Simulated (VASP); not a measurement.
# YTe (I4/mmm) in VASP: notebook

Runs on YTe. Level: PBEsol. Tasks: single point.

Program: VASP 6.6.1. These are calculated values, not measurements. Logs are shortened: lines on timing, memory, paths and dates and some standing lists are left out, and cuts for length are marked.

### Step 1. The cell of the first run

The structure is tetragonal, space group I4/mmm (No. 139). Conventional cell: a = 4.482 Å, b = 4.482 Å, c = 5.607 Å, α = 90.00°, β = 90.00°, γ = 90.00°. Within 3.7 Å of Y (site symmetry 4/mmm) lie 6 Te at 2.80 to 3.17 Å. Within 3.7 Å of Te (site symmetry 4/mmm) lie 6 Y at 2.80 to 3.17 Å.

### Step 2. Single point, PBEsol (strain +0.040 along x and y, -0.080 along z)

Contents of INCAR:

```
ALGO = Normal ; EDIFF = 1E-6
ENCUT = 520 ; GGA = PS
ISIF = 2 ; ISMEAR = 0
LASPH = T ; LCHARG = F
LREAL = F ; LWAVE = F
NBANDS = 16 ; NELM = 60
PREC = Accurate ; SIGMA = 0.15
```

Contents of KPOINTS:

```
k-points
0
Gamma
  14 14 14
```

Contents of POSCAR:

```
YTe
1.0
    0.0000000000      3.1694000000      2.8037000000
    3.1694000000      0.0000000000      2.8037000000
    3.1694000000      3.1694000000      0.0000000000
Y Te
1 1
Direct
    0.0000000000      0.0000000000      0.0000000000
    0.5000000000      0.5000000000      0.5000000000
```

Potentials or basis: VASP PAW PBE potentials, release 64 (Y_sv, Te).

Command:

```console
$ cat potpaw_PBE.64/Y_sv/POTCAR potpaw_PBE.64/Te/POTCAR > POTCAR
$ mpirun -np 1 vasp_std > vasp.out
```

OUTCAR:

```text
EDIFF = 1E-6
   ENCUT = 520
   GGA = PS
   ISIF = 2
   ISMEAR = 0
   LASPH = T
   LREAL = F
   NELM = 60
   PREC = Accurate

 ion  position               nearest neighbor table
   1  0.000  0.000  0.000-   2 2.80   2 2.80   2 3.17   2 3.17   2 3.17   2 3.17
   2  0.500  0.500  0.500-   1 2.80   1 2.80   1 3.17   1 3.17   1 3.17   1 3.17

  LATTYP: Found a body centered tetragonal cell.
 ALAT       =     4.4822084646
 C/A-ratio  =     1.2510350744

  Lattice vectors:

 A1 = (   0.0000000000,  -3.1694000000,  -2.8037000000)
 A2 = (   0.0000000000,   3.1694000000,  -2.8037000000)
 A3 = (   3.1694000000,   0.0000000000,   2.8037000000)

Analysis of symmetry for initial positions (statically):
=====================================================================
 Subroutine PRICEL returns:
 Original cell was already a primitive cell.

 Routine SETGRP: Setting up the symmetry group for a
 body centered tetragonal supercell.

 Subroutine GETGRP returns: Found 16 space group operations
 (whereof 16 operations were pure point group operations)
 out of a pool of 16 trial point group operations.

The static configuration has the point symmetry D_4h.

Analysis of symmetry for dynamics (positions and initial velocities):
=====================================================================
 Subroutine PRICEL returns:
 Original cell was already a primitive cell.

 Routine SETGRP: Setting up the symmetry group for a
 body centered tetragonal supercell.

 Subroutine GETGRP returns: Found 16 space group operations
 (whereof 16 operations were pure point group operations)
 out of a pool of 16 trial point group operations.

The dynamic configuration has the point symmetry D_4h.

 Subroutine INISYM returns: Found 16 space group operations
 (whereof 16 operations are pure point group operations),
 and found     1 'primitive' translations

----------------------------------------------------------------------------------------

                                     Primitive cell

  volume of cell :      56.3269

  direct lattice vectors                    reciprocal lattice vectors
     0.000000000  3.169400000  2.803700000    -0.157758566  0.157758566  0.178335771
     3.169400000  0.000000000  2.803700000     0.157758566 -0.157758566  0.178335771
     3.169400000  3.169400000  0.000000000     0.157758566  0.157758566 -0.178335771

  length of vectors
     4.231528099  4.231528099  4.482208465     0.285620688  0.285620688  0.285620688

[... 79 lines left out ...]
   NELM   =     60;   NELMIN=  2; NELMDL= -5     # of ELM steps
   EDIFF  = 0.1E-05   stopping-criterion for ELM
   LREAL  =      F    real-space projection
   EDIFFG = 0.1E-04   stopping-criterion for IOM
   NSW    =      0    number of steps for IOM
   IBRION =     -1    ionic relax: 0-MD 1-quasi-New 2-CG
   NFREE  =      0    steps in history (QN), initial steepest desc. (CG)
   ISIF   =      2    stress and relaxation
   ISYM   =      2    0-nonsym 1-usesym 2-fastsym
   POTIM  = 0.5000    time-step for ionic-motion
   TEBEG  =    0.0;   TEEND  =   0.0 temperature during run
   PSTRESS=    0.0 pullay stress
   NELECT =      17.0000    total number of electrons
   NUPDOWN=      -1.0000    fix difference up-down
   EMIN   =  10.00;   EMAX   =-10.00  energy-range for DOS
   EFERMI =   0.00;   METHOD = LEGACY
   ISMEAR =     0;   SIGMA  =   0.15  broadening in eV -4-tet -1-fermi 0-gaus
   EFERMI_NEDOS =   21; number of points for ismear=-14 and -15
   IALGO  =     38    algorithm
   IMIX   =      4    mixing-type and parameters
     AMIX     =   0.40;   BMIX     =  1.00
     AMIX_MAG =   1.60;   BMIX_MAG =  1.00
  volume/ion in A,a.u.               =      28.16       190.06
  Fermi-wavevector in a.u.,A,eV,Ry     =   1.098127  2.075159 16.407035  1.205883
  Thomas-Fermi vector in A             =   2.234499
   LORBIT       =      0    0 simple, 1 ext, 2 COOP (PROOUT), +10 PAW based schemes
   GGA     = PS    functional components
   LHFCALC =     F    Hartree Fock is set to
   AEXX    =    0.0000 exact exchange contribution
   IVDW    =     0    specifies the selected vdW correction
   LEPSILON=     F    determine dielectric tensor
   LRPA    =     F    only Hartree local field effects (RPA)
 non-spin polarized calculation
 Gauss-broadening in eV      SIGMA  =   0.15
  energy-cutoff  :      520.00
  volume of cell :       56.33
 maximum number of plane-waves:      1546
   NGX = 15   NGY = 15   NGZ = 17

 number of electron      17.0000001 magnetization

 Free energy of the ion-electron system (eV)
  ---------------------------------------------------
  ext. energy  EPLUGINS =         0.00000000
  ---------------------------------------------------
  free energy    TOTEN  =       -12.76301792 eV

  energy without entropy =      -12.74880536  energy(sigma->0) =      -12.75591164

 E-fermi :   6.9175     XC(G=0): -10.0381

 val. band max:        6.9161176212   @ k =  -0.4286   0.0000   0.2857
 cond. band min:       6.9184353116   @ k =   0.2143   0.0714   0.0000
 fundamental gap:      0.0023176904
 Fermi energy:         6.9174524691

 k-point     1 :       0.0000    0.0000    0.0000
  band No.  band energies     occupation
      1     -36.6910      2.00000
      2     -16.7796      2.00000
      3     -16.7121      2.00000
      4     -16.7121      2.00000
      5      -6.4041      2.00000
      6       4.6674      2.00000
[... 433 lines left out ...]
      3     -16.7349      2.00000
      4     -16.7334      2.00000
      5      -5.6384      2.00000
      6       1.7977      2.00000
[... 8 lines left out ...]
     15      13.5576      0.00000
     16      13.9925      0.00000

 [... further k-points ...]

------------------------ aborting loop because EDIFF is reached ----------------------------------------

  FORCE on cell =-STRESS in cart. coord.  units (eV):
  Direction    XX          YY          ZZ          XY          YZ          ZX
  --------------------------------------------------------------------------------------
  -------------------------------------------------------------------------------------
  Total       -1.8806442     -1.8806442      7.0231697      0.0000000     -0.0000000      0.0000000
  in kB      -53.4935685    -53.4935685    199.7690031      0.0000000     -0.0000000      0.0000000
  external PRESSURE =      30.9272887 kB  Pullay stress =       0.0000000 kB

 VOLUME and BASIS-vectors are now :
 -----------------------------------------------------------------------------
  energy-cutoff  :      520.00
  volume of cell :       56.33
      direct lattice vectors                 reciprocal lattice vectors
     0.000000000  3.169400000  2.803700000    -0.157758566  0.157758566  0.178335771
     3.169400000  0.000000000  2.803700000     0.157758566 -0.157758566  0.178335771
     3.169400000  3.169400000  0.000000000     0.157758566  0.157758566 -0.178335771

 POSITION                                       TOTAL-FORCE (eV/Angst)
 -----------------------------------------------------------------------------------
      0.00000      0.00000      0.00000         0.000000     -0.000000      0.000000
      3.16940      3.16940      2.80370         0.000000      0.000000      0.000000
 -----------------------------------------------------------------------------------
    total drift:                                0.000000     -0.000000     -0.000000

  FREE ENERGIE OF THE ION-ELECTRON SYSTEM (eV)
  ---------------------------------------------------
  free  energy   TOTEN  =       -12.7630179207 eV

  energy  without entropy=      -12.7488053594  energy(sigma->0) =      -12.75591164
```

OSZICAR:

```text
N       E                     dE             d eps       ncg     rms          rms(c)
DAV:   1     0.552496907880E+02    0.55250E+02   -0.75271E+03  7808   0.939E+02
DAV:   2    -0.101378027421E+02   -0.65387E+02   -0.62102E+02 10552   0.191E+02
DAV:   3    -0.131729533224E+02   -0.30352E+01   -0.30108E+01 10824   0.311E+01
DAV:   4    -0.132768846671E+02   -0.10393E+00   -0.10388E+00 10176   0.580E+00
DAV:   5    -0.132787076466E+02   -0.18230E-02   -0.18229E-02 10752   0.674E-01    0.261E+01
DAV:   6    -0.128326460881E+02    0.44606E+00   -0.55525E-01  8624   0.430E+00    0.179E+01
DAV:   7    -0.127858060742E+02    0.46840E-01   -0.50247E-01 10520   0.403E+00    0.267E+00
DAV:   8    -0.127635580528E+02    0.22248E-01   -0.12922E-01  8656   0.218E+00    0.325E-01
DAV:   9    -0.127631354422E+02    0.42261E-03   -0.64057E-03  8952   0.533E-01    0.234E-01
DAV:  10    -0.127630228768E+02    0.11257E-03   -0.47582E-04 10224   0.126E-01    0.197E-01
DAV:  11    -0.127630194692E+02    0.34076E-05   -0.56976E-05  8312   0.635E-02    0.319E-02
DAV:  12    -0.127630183338E+02    0.11354E-05   -0.12560E-05  9912   0.219E-02    0.415E-02
DAV:  13    -0.127630179207E+02    0.41313E-06   -0.26240E-06  9168   0.107E-02
   1 F= -.12763018E+02 E0= -.12755912E+02  d E =-.142126E-01
```

Wall time 3.4 min (1 thread of Intel Xeon Platinum 8375C at 2.90GHz (Ice Lake), shared host); peak memory 0.4 GiB.

What came out:

| Quantity | Value |
| --- | --- |
| Free energy | -12.7630 eV |
| Pressure | 3.1 GPa |
| Band gap on the k mesh | zero (an odd number of electrons rules out a gap without spin polarisation) |

Caveat: the cell differs from its parent crystal (strain +0.040 along x and y, -0.080 along z); the stress differs along the axes, from -5 to 20 GPa; the PAW data sets were made with another functional, which shifts forces and pressure a little; spin-orbit coupling is left out, which moves the levels of the heavy elements; an odd number of electrons without spin polarisation forces a metal; a magnetic or distorted state may lie lower.

### Step 3. Single point, PBEsol (strain +0.040 along x and y, -0.040 along z)

Contents of INCAR:

```
  PREC = Accurate
  ENCUT = 520
  EDIFF = 1E-6
  ISMEAR = 0
  SIGMA = 0.15
  LREAL = F
  LASPH = T
  NELM = 100
  ALGO = Normal
  ISIF = 2
  LWAVE = F
  LCHARG = F
  GGA = PS
  NBANDS = 16
```

Contents of KPOINTS:

```
Automatic mesh
0
Gamma
  14 14 14
```

Contents of POSCAR:

```
YTe
1.0
    0.0000000000      3.1694000000      2.9256000000
    3.1694000000      0.0000000000      2.9256000000
    3.1694000000      3.1694000000      0.0000000000
Y Te
1 1
Direct
    0.0000000000      0.0000000000      0.0000000000
    0.5000000000      0.5000000000      0.5000000000
```

Potentials or basis: VASP PAW PBE potentials, release 64 (Y_sv, Te).

Command:

```console
$ cat potpaw_PBE.64/Y_sv/POTCAR potpaw_PBE.64/Te/POTCAR > POTCAR
$ mpirun -np 1 vasp_std > vasp.out
```

It took 3.5 min on 1 thread of Intel Xeon Platinum 8375C at 2.90GHz (Ice Lake), shared host; peak memory 0.4 GiB.

It converged, with:

- Free energy: -12.9595 eV
- Pressure: -1.6 GPa
- Band gap on the k mesh: zero (an odd number of electrons rules out a gap without spin polarisation)

Stress tensor (GPa, compression positive):
```
-5.72  0.00  0.00
 0.00 -5.72  0.00
 0.00  0.00  6.70
```

Levels at points of the mesh, in eV from the Fermi level:
```tsv
k point	band 6	band 7	band 8	band 9	band 10	band 11	band 12	band 13
(0.00, 0.00, 0.00)	-2.27	-2.27	-2.14	-0.44	-0.44	0.05	0.14	0.16
(0.50, 0.00, 0.00)	-6.25	-4.12	-4.12	1.44	1.59	1.82	1.87	4.00
(0.50, 0.50, 0.00)	-4.82	-3.57	-3.57	-1.85	1.23	1.35	2.35	2.35
(0.50, 0.00, 0.50)	-5.18	-3.24	-3.16	-1.84	0.90	1.58	2.28	2.54
```

Caveat: the cell differs from its parent crystal (strain +0.040 along x and y, -0.040 along z); the stress differs along the axes, from -6 to 7 GPa; the PAW data sets were made with another functional, which shifts forces and pressure a little; spin-orbit coupling is left out, which moves the levels of the heavy elements; an odd number of electrons without spin polarisation forces a metal; a magnetic or distorted state may lie lower.

### Step 4. Single point, PBEsol (strain +0.080 along x and y, -0.080 along z)

Contents of INCAR:

```
ALGO = Normal
EDIFF = 1E-6
ENCUT = 520
GGA = PS
ISIF = 2
ISMEAR = 0
LASPH = True
LCHARG = False
LREAL = False
LWAVE = False
NBANDS = 16
NELM = 60
PREC = Accurate
SIGMA = 0.15
```

Contents of KPOINTS:

```
k-points
0
Gamma
  14 14 14
```

Contents of POSCAR:

```
YTe
1.0
    0.0000000000      3.2913000000      2.8037000000
    3.2913000000      0.0000000000      2.8037000000
    3.2913000000      3.2913000000      0.0000000000
Y Te
1 1
Direct
    0.0000000000      0.0000000000      0.0000000000
    0.5000000000      0.5000000000      0.5000000000
```

Command:

```console
$ cat potpaw_PBE.64/Y_sv/POTCAR potpaw_PBE.64/Te/POTCAR > POTCAR
$ mpirun -np 1 vasp_std > vasp.out
```

Run time: 3.6 min. Hardware: 1 thread of Intel Xeon Platinum 8375C at 2.90GHz (Ice Lake), shared host; peak memory 0.41 GiB.

The run converged. Its results:

```yaml
Free_energy: -12.5700 eV
Pressure: 0.3 GPa
Band_gap_on_the_k_mesh: zero (an odd number of electrons rules out a gap without spin polarisation)
```

Stress tensor (GPa, compression positive):
```
-8.25  0.00  0.00
 0.00 -8.25  0.00
 0.00  0.00 17.25
```

Levels at points of the mesh, in eV from the Fermi level:
```csv
k point,band 6,band 7,band 8,band 9,band 10,band 11
"(0.00, 0.00, 0.00)",-2.29,-2.29,-2.02,-0.52,-0.52,-0.48
"(0.50, 0.00, 0.00)",-6.14,-4.14,-4.10,1.34,1.47,1.96
"(0.50, 0.50, 0.00)",-4.41,-3.73,-3.73,-1.74,1.23,1.53
"(0.50, 0.00, 0.50)",-5.17,-3.03,-2.93,-1.69,0.54,1.85
```

Caveat: the cell differs from its parent crystal (strain +0.080 along x and y, -0.080 along z); the stress differs along the axes, from -8 to 17 GPa; the PAW data sets were made with another functional, which shifts forces and pressure a little; spin-orbit coupling is left out, which moves the levels of the heavy elements; an odd number of electrons without spin polarisation forces a metal; a magnetic or distorted state may lie lower.

### Step 5. Single point, PBEsol (strain +0.000 along x and y, +0.080 along z)

Contents of INCAR:

```
SYSTEM = YTe
PREC = Accurate
ENCUT = 520
EDIFF = 1E-6
ISMEAR = 0
SIGMA = 0.15
LREAL = .FALSE.
LASPH = .TRUE.
NELM = 100
ALGO = Normal
ISIF = 2
LWAVE = .FALSE.
LCHARG = .FALSE.
GGA = PS
NBANDS = 16
```

Contents of KPOINTS:

```
regular mesh
0
G
  14 14 14
  0 0 0
```

Contents of POSCAR:

```
YTe
1.0
    0.0000000000      3.0475000000      3.2913000000
    3.0475000000      0.0000000000      3.2913000000
    3.0475000000      3.0475000000      0.0000000000
Y Te
1 1
Direct
    0.0000000000      0.0000000000      0.0000000000
    0.5000000000      0.5000000000      0.5000000000
```

Command:

```console
$ cat potpaw_PBE.64/Y_sv/POTCAR potpaw_PBE.64/Te/POTCAR > POTCAR
$ mpirun -np 1 vasp_std > vasp.out
```

Run time: 4 min. Hardware: 1 thread of Intel Xeon Platinum 8375C at 2.90GHz (Ice Lake), shared host; peak memory 0.42 GiB.

The run converged. Its results:

| Quantity | Value |
| --- | --- |
| Free energy | -12.9446 eV |
| Pressure | -3.9 GPa |
| Band gap on the k mesh | zero (an odd number of electrons rules out a gap without spin polarisation) |

Stress tensor (GPa, compression positive):
```
-1.52  0.00  0.00
 0.00 -1.52  0.00
 0.00  0.00 -8.55
```

Levels at points of the mesh, in eV from the Fermi level:
```csv
k point,band 7,band 8,band 9,band 10,band 11,band 12
"(0.00, 0.00, 0.00)",-2.24,-2.24,-0.58,-0.13,-0.04,-0.04
"(0.50, 0.00, 0.00)",-4.03,-4.03,1.38,1.56,1.70,1.77
"(0.50, 0.50, 0.00)",-3.12,-3.12,-1.77,1.02,1.30,2.30
"(0.50, 0.00, 0.50)",-3.51,-3.33,-1.73,0.90,1.39,2.07
```

Caveat: the cell differs from its parent crystal (strain +0.000 along x and y, +0.080 along z); the stress differs along the axes, from -9 to -2 GPa; the PAW data sets were made with another functional, which shifts forces and pressure a little; spin-orbit coupling is left out, which moves the levels of the heavy elements; an odd number of electrons without spin polarisation forces a metal; a magnetic or distorted state may lie lower.

### Step 6. Summary

| cell | gap on the mesh (eV) | pressure (GPa) |
| --- | --- | --- |
| a = 4.232, b = 4.232, c = 4.482 Å, angles 58.0, 58.0, 64.0°, 2 atoms | none | 3.1 |
| a = 4.313, b = 4.313, c = 4.482 Å, angles 58.7, 58.7, 62.6°, 2 atoms | none | -1.6 |
| a = 4.324, b = 4.324, c = 4.655 Å, angles 57.4, 57.4, 65.1°, 2 atoms | none | 0.3 |
| a = 4.486, b = 4.486, c = 4.310 Å, angles 61.3, 61.3, 57.4°, 2 atoms | none | -3.9 |

Alike in all rows: task single point; level PBEsol; potentials or basis VASP PAW PBE potentials, release 64 (Y_sv, Te); no spin polarisation; k mesh 14 × 14 × 14; cutoff (eV) 520; smearing gaussian 0.15 eV.

Caveats: the PAW data sets were made with another functional, which shifts forces and pressure a little; spin-orbit coupling is left out, which moves the levels of the heavy elements; an odd number of electrons without spin polarisation forces a metal; a magnetic or distorted state may lie lower; the stress differs along the axes, from -5 to 20 GPa (at least some runs); the stress differs along the axes, from -6 to 7 GPa (at least some runs); the stress differs along the axes, from -8 to 17 GPa (at least some runs).

Absolute energies hang on the potentials; compare differences alone.

The gap in the log of VASP goes by the Fermi energy; the results here count the filled bands.